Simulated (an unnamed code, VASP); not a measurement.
# Cross-check of Al2O3 (Corundum) between VASP and the unnamed code, part 2 of 2

Aim: how closely do two programs agree when they are given the same cell, functional and k mesh? The cell is taken from a series of runs on this material, whose earlier steps may have relaxed, scaled, displaced or heated it; both programs get it as it stands.

VASP 6.6.1 and the unnamed code.

So far. Step 5 (VASP: single point, PBE, pair 2): The run ends at a pressure of 18.74 GPa, with forces up to 0.055 eV/Å.

## Step 6: unnamed code: single point, PBE, pair 2

Level of this step: the unnamed code beside VASP: Kohn-Sham DFT, plane waves, PBE (unnamed code).

The same cell, functional and mesh now go to the unnamed code, which takes its cutoff from its data sets.

The cell is taken from a series of runs on this material, whose earlier steps may have relaxed, scaled, displaced or heated it; both programs get it as it stands.

input.yaml

```yaml
crystal:
  lattice:
    - [2.348080516, 1.3556649179, 4.2733207511]
    - [-2.348080516, 1.3556649179, 4.2733207511]
    - [0.0, -2.711329836, 4.2733207511]
  atoms:
    - { symbol: Al, position: [0.85216, 0.85216, 0.85216] }
    - { symbol: Al, position: [0.64784, 0.64784, 0.64784] }
    - { symbol: Al, position: [0.14784, 0.14784, 0.14784] }
    - { symbol: Al, position: [0.35216, 0.35216, 0.35216] }
    - { symbol: O, position: [0.05668, 0.75, 0.44332] }
    - { symbol: O, position: [0.75, 0.44332, 0.05668] }
    - { symbol: O, position: [0.44332, 0.05668, 0.75] }
    - { symbol: O, position: [0.94332, 0.25, 0.55668] }
    - { symbol: O, position: [0.25, 0.55668, 0.94332] }
    - { symbol: O, position: [0.55668, 0.94332, 0.25] }
kpoints:
  mp_grid: { grid: [6, 6, 6] }
scf:
  occupations: { method: fixed }
hamiltonian:
  xc: pbe
  pseudopotentials: { kind: paw }
output:
  optics:
    e_range: [0, 14]
    de: 0.05
    sigma: 0.1
    nscf_kmesh: { grid: [6, 6, 6] }
    bands: { spectra_wanted_up_to: 14 }
```

The run is started by

```
$ dft run input.yaml --threads 4 --pin off --max-ram 8192MiB --backend cpu --events-out ev --progress --plain --runs-dir out
```

Numbers of over 12 decimals in the logs are rounded to 6 here.

The log of the run:

```text
[...]
Crystal: 10 atoms, lattice volume = 81.617 Å³
Basis set: ecut = 420 eV, 1593 PW (Γ)
Bands: 34, of which v1, the nominal top of the filled ones, is band 24 counted from 1 (23 counted from 0)
Symmetry: 12 space group operations
[...]
k-points: 32 of 216
[...]
--- Band table (eV; the first three rows and the last of 32) ---
  k-point 0: bands = [... 20 lower, 7.7452, 8.2400, 8.2400, 8.2928, 15.0293, 17.7690, 19.5846, 20.1998, ... 6 higher]
  k-point 1: bands = [... 20 lower, 7.5499, 7.9190, 8.1942, 8.2327, 15.6511, 18.2905, 19.0913, 19.8533, ... 6 higher]
  k-point 2: bands = [... 20 lower, 7.3909, 7.6978, 8.0329, 8.0841, 16.9556, 18.5285, 18.8117, 19.2924, ... 6 higher]
  k-point 31: bands = [... 20 lower, 7.8780, 7.8780, 7.8780, 7.8780, 17.4113, 17.4113, 19.7506, 19.7506, ... 6 higher]
[key lines of the parts left out:]
SCF converged after 8 iterations
Free energy (F): -5569.276615 eV
Fermi energy:    8.292764 eV
```

It took 26 s on 4 threads of Intel Xeon at 2.70GHz, shared host; peak memory 1.1 GiB.

## Step 7: Side by side

The two programs side by side:

| quantity | unnamed code | VASP | difference |
| --- | --- | --- | --- |
| gap on the k mesh (eV) | 6.737 | 6.739 | -0.002 |

A gap on the mesh is an upper bound, since the band edges may lie between its points.

## Step 8: VASP: single point, PBE, pair 3

A single point takes one fixed geometry, so differences don't come from the geometry; what else differs is listed under the comparison. The cell compared in this pair holds 83.32 Å³, against 81.62 Å³ for the pair before.

INCAR

```
SYSTEM = Al2O3
PREC = Accurate
ENCUT = 520
EDIFF = 1E-06
NELM = 120
ISMEAR = 0
SIGMA = 0.01
LREAL = .FALSE.
ALGO = Normal
GGA = PE
NBANDS = 34
LORBIT = 11
LWAVE = .FALSE.
LCHARG = .FALSE.
ISIF = 2
LASPH = .TRUE.
GGA_COMPAT = .FALSE.
EFERMI = MIDGAP
KPAR = 2
```

POSCAR

```
Al2O3
1.0
    2.3642746864      1.3650146266      4.3027928600
   -2.3642746864      1.3650146266      4.3027928600
    0.0000000000     -2.7300292533      4.3027928600
Al O
4 6
Direct
    0.8521600000      0.8521600000      0.8521600000
    0.6478400000      0.6478400000      0.6478400000
    0.1478400000      0.1478400000      0.1478400000
    0.3521600000      0.3521600000      0.3521600000
    0.0566800000      0.7500000000      0.4433200000
    0.7500000000      0.4433200000      0.0566800000
    0.4433200000      0.0566800000      0.7500000000
    0.9433200000      0.2500000000      0.5566800000
    0.2500000000      0.5566800000      0.9433200000
    0.5566800000      0.9433200000      0.2500000000
```

KPOINTS

```
Automatic mesh
0
Gamma
6 6 6
0 0 0
```

PAW data sets: Al and O (PBE family, release 64).

The run is started by

```
$ mpirun -np 2 vasp_std
```

The log of the run:

```text
[... set-up lines as in an earlier step ...]
 entering main loop
       N       E                     dE             d eps       ncg     rms          rms(c)
DAV:   1     0.228448570018E+03    0.22845E+03   -0.25675E+04  2176   0.135E+03
DAV:   2    -0.705065806706E+02   -0.29896E+03   -0.28937E+03  2778   0.292E+02
DAV:   3    -0.826862771257E+02   -0.12180E+02   -0.12141E+02  2804   0.611E+01
DAV:   4    -0.827792481014E+02   -0.92971E-01   -0.92924E-01  2664   0.615E+00
[...]
DAV:  11    -0.746445350574E+02    0.29848E-04   -0.33875E-04  2714   0.105E-01    0.224E-02
DAV:  12    -0.746445374667E+02   -0.24093E-05   -0.18591E-05  2572   0.263E-02    0.518E-03
DAV:  13    -0.746445370780E+02    0.38866E-06   -0.26382E-06  2282   0.922E-03
   1 F= -.74644537E+02 E0= -.74644537E+02  d E =0.000000E+00
```

Parts of OUTCAR (step 8):

```text
  Total        6.7801923      6.7801923      6.2321793      0.0000000     -0.0000000      0.0000000
  in kB      130.3814086    130.3814086    119.8432543      0.0000000     -0.0000000      0.0000000
  external PRESSURE =     126.8686905 kB  Pullay stress =       0.0000000 kB

 POSITION                                       TOTAL-FORCE (eV/Angst)
 -----------------------------------------------------------------------------------
      0.00000     -0.00000     11.00000        -0.000000      0.000000     -0.039876
      0.00000     -0.00000      8.36256        -0.000000     -0.000000      0.039876
      0.00000     -0.00000      1.90837        -0.000000     -0.000000      0.039876
      0.00000     -0.00000      4.54581        -0.000000      0.000000     -0.039876
     -1.63920     -0.10915      5.37849        -0.003193     -0.005531     -0.000000
      0.72508      1.47416      5.37849        -0.003193      0.005531     -0.000000
      0.91412     -1.36501      5.37849         0.006387     -0.000000     -0.000000
      1.63920      0.10915      7.52989         0.003193      0.005531     -0.000000
     -0.72508     -1.47416      7.52989         0.003193     -0.005531     -0.000000
     -0.91412      1.36501      7.52989        -0.006387     -0.000000      0.000000
 -----------------------------------------------------------------------------------
    total drift:                               -0.000000      0.000000     -0.000000

  FREE ENERGIE OF THE ION-ELECTRON SYSTEM (eV)
  ---------------------------------------------------
  free  energy   TOTEN  =       -74.6445370780 eV

  energy  without entropy=      -74.6445370780  energy(sigma->0) =      -74.64453708

[... 1 part as in an earlier step ...]

[... 2 further parts left out ...]
[key lines of the parts left out:]
E-fermi :   9.6106
```

The run ends at a pressure of 12.69 GPa, with forces up to 0.040 eV/Å.

## Step 9: unnamed code: single point, PBE, pair 3

The same cell, functional and mesh now go to the unnamed code, which takes its cutoff from its data sets.

The cell is taken from a series of runs on this material, whose earlier steps may have relaxed, scaled, displaced or heated it; both programs get it as it stands.

input.yaml, as its differences from that of step 6:

```diff
@@ -2,5 +2,5 @@
   lattice:
-    - [2.348080516, 1.3556649179, 4.2733207511]
-    - [-2.348080516, 1.3556649179, 4.2733207511]
-    - [0.0, -2.711329836, 4.2733207511]
+    - [2.3642746864, 1.3650146266, 4.30279286]
+    - [-2.3642746864, 1.3650146266, 4.30279286]
+    - [0.0, -2.7300292533, 4.30279286]
   atoms:
```

The run is started by

```
$ dft run input.yaml --threads 4 --pin off --max-ram 8192MiB --backend cpu --events-out ev --progress --plain --runs-dir out
```

The log of the run:

```text
[...]
Crystal: 10 atoms, lattice volume = 83.318 Å³
Basis set: ecut = 420 eV, 1593 PW (Γ)
Bands: 34, of which v1, the nominal top of the filled ones, is band 24 counted from 1 (23 counted from 0)
Symmetry: 12 space group operations
[...]
k-points: 32 of 216
[...]
--- Band table (eV; the first three rows and the last of 32) ---
  k-point 0: bands = [... 20 lower, 7.4948, 7.9683, 7.9683, 8.0173, 14.4888, 17.3325, 19.0390, 19.7372, ... 6 higher]
  k-point 1: bands = [... 20 lower, 7.3032, 7.6561, 7.9252, 7.9610, 15.1148, 17.8468, 18.5764, 19.4096, ... 6 higher]
  k-point 2: bands = [... 20 lower, 7.1445, 7.4440, 7.7710, 7.8192, 16.4250, 18.0409, 18.3624, 18.7774, ... 6 higher]
  k-point 31: bands = [... 20 lower, 7.6182, 7.6182, 7.6182, 7.6182, 16.9133, 16.9133, 19.2972, 19.2972, ... 6 higher]
[key lines of the parts left out:]
SCF converged after 8 iterations
Free energy (F): -5569.444319 eV
Fermi energy:    8.017305 eV
```

It took 29 s on 4 threads of Intel Xeon at 2.70GHz, shared host; peak memory 1.1 GiB.

## Step 10: Differences

Compared:

| quantity | unnamed code | VASP | difference |
| --- | --- | --- | --- |
| gap on the k mesh (eV) | 6.472 | 6.473 | -0.001 |

A gap on the mesh is an upper bound, since the band edges may lie between its points.

## Step 11: Results

```json
{
  "difference in gap on the k mesh (single point, PBE, pair 1)": "-0.0038 eV",
  "difference in gap on the k mesh (single point, PBE, pair 2)": "-0.0023 eV",
  "difference in gap on the k mesh (single point, PBE, pair 3)": "-0.0011 eV"
}
```

The difference in gap on the k mesh is -0.0038 eV (single point, PBE, pair 1), within the 0.08 eV picked in this series as the mark of a large difference. 3 further pairs of this series are not shown here. How closely two codes agree says nothing of how well the functional describes the real material.

[Lines on the potential files, build, host, timing and source positions are cut from VASP's logs without a mark.]

[Logs are printed without paths, hosts, clocks, repeated set-up lines and the standing remarks that a program may print on its own settings, such as how far it seeks lower states.]

[Hosts, paths, dates, database ids (printed as entryN), source tags and the programs' standing remarks are cut or masked in the printed files.]

[VASP runs that did not converge can be left out without a line of their own.]
